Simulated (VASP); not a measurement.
# Ba2YRuO6 (Fm-3m) in VASP: notebook

The runs below take Ba2YRuO6 through single point, with PBEsol.

Everything below comes from runs of VASP 6.6.1. Logs are shortened: lines on timing, memory, paths and dates and some standing lists are left out, and cuts for length are marked.

## 1. The cell of the first run

The structure is cubic, space group Fm-3m (No. 225). The conventional cell has a = 8.339 Å, b = 8.339 Å, c = 8.339 Å, α = 90.00°, β = 90.00°, γ = 90.00°. Within 3.9 Å of Ba (site symmetry -43m) lie 12 O at 2.95 Å and 4 Y at 3.61 Å and 4 Ru at 3.61 Å. Within 2.9 Å of Y (site symmetry m-3m) lie 6 O at 2.22 Å. Within 2.6 Å of Ru (site symmetry m-3m) lie 6 O at 1.95 Å. O (site symmetry 4mm) has 1 Ru at 1.95 Å and 1 Y at 2.22 Å within 2.6 Å.

## 2. Single point, PBEsol

Contents of INCAR:

```
ALGO = Normal
EDIFF = 1E-7
ENCUT = 520
GGA = PS
ISIF = 2
ISMEAR = -1
LASPH = True
LCHARG = False
LREAL = False
LWAVE = False
NBANDS = 52
NELM = 60
PREC = Accurate
SIGMA = 0.15
```

Contents of KPOINTS:

```
k-points
0
Gamma
  5 5 5
```

Contents of POSCAR:

```
Ba2YRuO6
1.0
    0.0000000000      4.1695000000      4.1695000000
    4.1695000000      0.0000000000      4.1695000000
    4.1695000000      4.1695000000      0.0000000000
Ba Y Ru O
2 1 1 6
Direct
    0.2500000000      0.2500000000      0.2500000000
    0.7500000000      0.7500000000      0.7500000000
    0.0000000000      0.0000000000      0.0000000000
    0.5000000000      0.5000000000      0.5000000000
    0.7343000000      0.2657000000      0.2657000000
    0.2657000000      0.7343000000      0.2657000000
    0.2657000000      0.7343000000      0.7343000000
    0.7343000000      0.2657000000      0.7343000000
    0.2657000000      0.2657000000      0.7343000000
    0.7343000000      0.7343000000      0.2657000000
```

Potentials or basis: VASP PAW PBE potentials, release 64 (Ba_sv, Y_sv, Ru_pv, O).

Started as:

```sh
$ cat potpaw_PBE.64/Ba_sv/POTCAR potpaw_PBE.64/Y_sv/POTCAR potpaw_PBE.64/Ru_pv/POTCAR potpaw_PBE.64/O/POTCAR > POTCAR
$ mpirun -np 1 vasp_std > vasp.out
```

OUTCAR:

```text
EDIFF = 1E-7
   ENCUT = 520
   GGA = PS
   ISIF = 2
   ISMEAR = -1
   LASPH = True
   LREAL = False
   NELM = 60
   PREC = Accurate

 ion  position               nearest neighbor table
   1  0.250  0.250  0.250-   5 2.95   6 2.95   9 2.95   7 2.95   8 2.95   9 2.95   6 2.95   7 2.95
                            10 2.95   5 2.95   8 2.95  10 2.95   3 3.61   4 3.61   3 3.61   3 3.61
   2  0.750  0.750  0.750-   6 2.95   7 2.95   9 2.95   5 2.95   8 2.95   9 2.95   5 2.95   6 2.95
                            10 2.95   7 2.95   8 2.95  10 2.95   4 3.61   3 3.61   4 3.61   4 3.61
   3  0.000  0.000  0.000-   5 2.22   6 2.22   7 2.22   8 2.22   9 2.22  10 2.22   1 3.61   2 3.61
                             2 3.61   2 3.61   2 3.61   1 3.61   1 3.61   1 3.61
   4  0.500  0.500  0.500-   5 1.95   6 1.95   7 1.95   8 1.95   9 1.95  10 1.95   1 3.61   2 3.61
                             1 3.61   1 3.61   1 3.61   2 3.61   2 3.61   2 3.61
   5  0.734  0.266  0.266-   4 1.95   3 2.22   1 2.95   1 2.95   2 2.95   2 2.95
   6  0.266  0.734  0.266-   4 1.95   3 2.22   1 2.95   1 2.95   2 2.95   2 2.95
   7  0.266  0.734  0.734-   4 1.95   3 2.22   2 2.95   1 2.95   1 2.95   2 2.95
   8  0.734  0.266  0.734-   4 1.95   3 2.22   2 2.95   1 2.95   1 2.95   2 2.95
   9  0.266  0.266  0.734-   4 1.95   3 2.22   1 2.95   1 2.95   2 2.95   2 2.95
  10  0.734  0.734  0.266-   4 1.95   3 2.22   2 2.95   1 2.95   1 2.95   2 2.95

  LATTYP: Found a face centered cubic cell.
 ALAT       =     8.3390000000

  Lattice vectors:

 A1 = (   0.0000000000,   4.1695000000,   4.1695000000)
 A2 = (   4.1695000000,   0.0000000000,   4.1695000000)
 A3 = (   4.1695000000,   4.1695000000,   0.0000000000)

Analysis of symmetry for initial positions (statically):
=====================================================================
 Subroutine PRICEL returns:
 Original cell was already a primitive cell.

 Routine SETGRP: Setting up the symmetry group for a
 face centered cubic supercell.

 Subroutine GETGRP returns: Found 48 space group operations
 (whereof 48 operations were pure point group operations)
 out of a pool of 48 trial point group operations.

The static configuration has the point symmetry O_h .

Analysis of symmetry for dynamics (positions and initial velocities):
=====================================================================
 Subroutine PRICEL returns:
 Original cell was already a primitive cell.

 Routine SETGRP: Setting up the symmetry group for a
 face centered cubic supercell.

 Subroutine GETGRP returns: Found 48 space group operations
 (whereof 48 operations were pure point group operations)
 out of a pool of 48 trial point group operations.

The dynamic configuration has the point symmetry O_h .

 Subroutine INISYM returns: Found 48 space group operations
 (whereof 48 operations are pure point group operations),
 and found     1 'primitive' translations

----------------------------------------------------------------------------------------

                                     Primitive cell

  volume of cell :     144.9713

  direct lattice vectors                    reciprocal lattice vectors
     0.000000000  4.169500000  4.169500000    -0.119918455  0.119918455  0.119918455
     4.169500000  0.000000000  4.169500000     0.119918455 -0.119918455  0.119918455
     4.169500000  4.169500000  0.000000000     0.119918455  0.119918455 -0.119918455

  length of vectors
     5.896563448  5.896563448  5.896563448     0.207704858  0.207704858  0.207704858

  position of ions in fractional coordinates (direct lattice)
     0.250000000  0.250000000  0.250000000
     0.750000000  0.750000000  0.750000000
     0.000000000  0.000000000  0.000000000
     0.500000000  0.500000000  0.500000000
     0.734300000  0.265700000  0.265700000
     0.265700000  0.734300000  0.265700000
     0.265700000  0.734300000  0.734300000
     0.734300000  0.265700000  0.734300000
     0.265700000  0.265700000  0.734300000
     0.734300000  0.734300000  0.265700000

  ion indices of the primitive-cell ions
   primitive index   ion index
                 1           1
                 2           2
                 3           3
                 4           4
                 5           5
                 6           6
                 7           7
                 8           8
                 9           9
                10          10

----------------------------------------------------------------------------------------

 KPOINTS: k-points

Automatic generation of k-mesh.
 Grid dimensions read from file:
 generate k-points for:    5    5    5

 Generating k-lattice:

  Cartesian coordinates                     Fractional coordinates (reciprocal lattice)
    -0.023983691  0.023983691  0.023983691     0.200000000  0.000000000  0.000000000
     0.023983691 -0.023983691  0.023983691     0.000000000  0.200000000  0.000000000
     0.023983691  0.023983691 -0.023983691     0.000000000  0.000000000  0.200000000

  Length of vectors
     0.041540972  0.041540972  0.041540972

  Shift w.r.t. Gamma in fractional coordinates (k-lattice)
     0.000000000  0.000000000  0.000000000

 Subroutine IBZKPT returns following result:
 ===========================================

 Found     10 irreducible k-points:

 Following reciprocal coordinates:
            Coordinates               Weight
  0.000000  0.000000  0.000000      1.000000
  0.200000  0.000000  0.000000      8.000000
  0.400000  0.000000  0.000000      8.000000
  0.200000  0.200000  0.000000      6.000000
  0.400000  0.200000  0.000000     24.000000
 -0.400000  0.200000  0.000000     24.000000
 -0.200000  0.200000  0.000000     12.000000
  0.400000  0.400000  0.000000      6.000000
 -0.400000  0.400000  0.000000     12.000000
 -0.400000  0.400000  0.200000     24.000000
   k-points           NKPTS =     10   k-points in BZ     NKDIM =     10   number of bands    NBANDS=     52
   number of dos      NEDOS =    301   number of ions     NIONS =     10
   total plane-waves  NPLWV = 110592
   dimension x,y,z NGX =    48 NGY =   48 NGZ =   48
   dimension x,y,z NGXF=    96 NGYF=   96 NGZF=   96
   ions per type =               2   1   1   6
   NGX,Y,Z   is equivalent  to a cutoff of  13.53, 13.53, 13.53 a.u.
   NGXF,Y,Z  is equivalent  to a cutoff of  27.07, 27.07, 27.07 a.u.
 SYSTEM =  unknown system
   PREC   = accura    normal or accurate (medium, high low for compatibility)
   ISTART =      0    job   : 0-new  1-cont  2-samecut
   ICHARG =      2    charge: 1-file 2-atom 10-const
   ISPIN  =      1    spin polarized calculation?
   LNONCOLLINEAR =      F non collinear calculations
   LSORBIT =      F    spin-orbit coupling
   LASPH  =      T    aspherical Exc in radial PAW
   ENCUT  =  520.0 eV  38.22 Ry    6.18 a.u.  10.96 10.96 10.96*2*pi/ulx,y,z
   NELM   =     60;   NELMIN=  2; NELMDL= -5     # of ELM steps
   EDIFF  = 0.1E-06   stopping-criterion for ELM
   LREAL  =      F    real-space projection
   EDIFFG = 0.1E-05   stopping-criterion for IOM
   NSW    =      0    number of steps for IOM
   IBRION =     -1    ionic relax: 0-MD 1-quasi-New 2-CG
   NFREE  =      0    steps in history (QN), initial steepest desc. (CG)
   ISIF   =      2    stress and relaxation
   ISYM   =      2    0-nonsym 1-usesym 2-fastsym
   POTIM  = 0.5000    time-step for ionic-motion
   TEBEG  =    0.0;   TEEND  =   0.0 temperature during run
   PSTRESS=    0.0 pullay stress
   NELECT =      81.0000    total number of electrons
   NUPDOWN=      -1.0000    fix difference up-down
   EMIN   =  10.00;   EMAX   =-10.00  energy-range for DOS
   EFERMI =   0.00;   METHOD = LEGACY
   ISMEAR =    -1;   SIGMA  =   0.15  broadening in eV -4-tet -1-fermi 0-gaus
   EFERMI_NEDOS =   21; number of points for ismear=-14 and -15
   IALGO  =     38    algorithm
   IMIX   =      4    mixing-type and parameters
     AMIX     =   0.40;   BMIX     =  1.00
     AMIX_MAG =   1.60;   BMIX_MAG =  1.00
  volume/ion in A,a.u.               =      14.50        97.83
  Fermi-wavevector in a.u.,A,eV,Ry     =   1.348370  2.548050 24.736788  1.818103
  Thomas-Fermi vector in A             =   2.476045
   LORBIT       =      0    0 simple, 1 ext, 2 COOP (PROOUT), +10 PAW based schemes
   GGA     = PS    functional components
   LHFCALC =     F    Hartree Fock is set to
   AEXX    =    0.0000 exact exchange contribution
   IVDW    =     0    specifies the selected vdW correction
   LEPSILON=     F    determine dielectric tensor
   LRPA    =     F    only Hartree local field effects (RPA)
 non-spin polarized calculation
  energy-cutoff  :      520.00
  volume of cell :      144.97
 maximum number of plane-waves:      3912
 NGX is ok and might be reduce to    48
   NGX = 21   NGY = 21   NGZ = 21

 number of electron      80.9999981 magnetization

 Free energy of the ion-electron system (eV)
  ---------------------------------------------------
  ext. energy  EPLUGINS =         0.00000000
  ---------------------------------------------------
  free energy    TOTEN  =       -77.74387301 eV

  energy without entropy =      -77.30425654  energy(sigma->0) =      -77.52406478

 E-fermi :   4.0848     XC(G=0): -11.0926

 val. band max:        4.0635988201   @ k =   0.2000   0.2000   0.0000
 cond. band min:       4.0988003249   @ k =  -0.2000   0.2000   0.0000
 fundamental gap:      0.0352015048
 Fermi energy:         4.0848126417

 k-point     1 :       0.0000    0.0000    0.0000
  band No.  band energies     occupation
      1     -40.1102      2.00000
      2     -40.1102      2.00000
      3     -40.1102      2.00000
      4     -36.5985      2.00000
      5     -22.4739      2.00000
      6     -22.3298      2.00000
[... 44 lines left out ...]
     51       8.8185      0.00000
     52       8.8185      0.00000
[... 493 lines left out ...]
     51      10.0996      0.00000
     52      10.5147      0.00000

------------------------ aborting loop because EDIFF is reached ----------------------------------------

  FORCE on cell =-STRESS in cart. coord.  units (eV):
  Direction    XX          YY          ZZ          XY          YZ          ZX
  --------------------------------------------------------------------------------------
  -------------------------------------------------------------------------------------
  Total       -1.9257042     -1.9257042     -1.9257042      0.0000000      0.0000000      0.0000000
  in kB      -21.2822832    -21.2822832    -21.2822832      0.0000000      0.0000000      0.0000000
  external PRESSURE =     -21.2822832 kB  Pullay stress =       0.0000000 kB

 VOLUME and BASIS-vectors are now :
 -----------------------------------------------------------------------------
  energy-cutoff  :      520.00
  volume of cell :      144.97
      direct lattice vectors                 reciprocal lattice vectors
     0.000000000  4.169500000  4.169500000    -0.119918455  0.119918455  0.119918455
     4.169500000  0.000000000  4.169500000     0.119918455 -0.119918455  0.119918455
     4.169500000  4.169500000  0.000000000     0.119918455  0.119918455 -0.119918455

 POSITION                                       TOTAL-FORCE (eV/Angst)
 -----------------------------------------------------------------------------------
      2.08475      2.08475      2.08475        -0.000000      0.000000     -0.000000
      6.25425      6.25425      6.25425        -0.000000      0.000000      0.000000
      0.00000      0.00000      0.00000        -0.000000      0.000000      0.000000
      4.16950      4.16950      4.16950        -0.000000      0.000000     -0.000000
      2.21567      4.16950      4.16950         0.010720      0.000000      0.000000
      4.16950      2.21567      4.16950        -0.000000      0.010720      0.000000
      6.12333      4.16950      4.16950        -0.010720      0.000000      0.000000
      4.16950      6.12333      4.16950        -0.000000     -0.010720      0.000000
      4.16950      4.16950      2.21567        -0.000000      0.000000      0.010720
      4.16950      4.16950      6.12333        -0.000000      0.000000     -0.010720
 -----------------------------------------------------------------------------------
    total drift:                               -0.000000     -0.000000     -0.000000

  FREE ENERGIE OF THE ION-ELECTRON SYSTEM (eV)
  ---------------------------------------------------
  free  energy   TOTEN  =       -77.7438730122 eV

  energy  without entropy=      -77.3042565406  energy(sigma->0) =      -77.52406478
```

It took 93 s on 1 thread of Intel Xeon Platinum 8488C (Sapphire Rapids), shared host; peak memory 0.38 GiB.

Results:

| Quantity | Value |
| --- | --- |
| Free energy | -77.7439 eV |
| Pressure | -2.1 GPa |
| Largest force | 0.011 eV/Å |
| Band gap on the k mesh | zero (an odd number of electrons rules out a gap without spin polarisation) |

Forces on the atoms (eV/Å):
```
Ba   0.000  0.000  0.000
Ba   0.000  0.000  0.000
Y    0.000  0.000  0.000
Ru   0.000  0.000  0.000
O    0.011  0.000  0.000
O    0.000  0.011  0.000
O   -0.011  0.000  0.000
O    0.000 -0.011  0.000
O    0.000  0.000  0.011
O    0.000  0.000 -0.011
```

Caveat: the PAW data sets were made with another functional, which shifts forces and pressure a little; spin-orbit coupling is left out, which moves the levels of the heavy elements; an odd number of electrons without spin polarisation forces a metal; a magnetic or distorted state may lie lower.

(Part 1 of 2 ends here.)
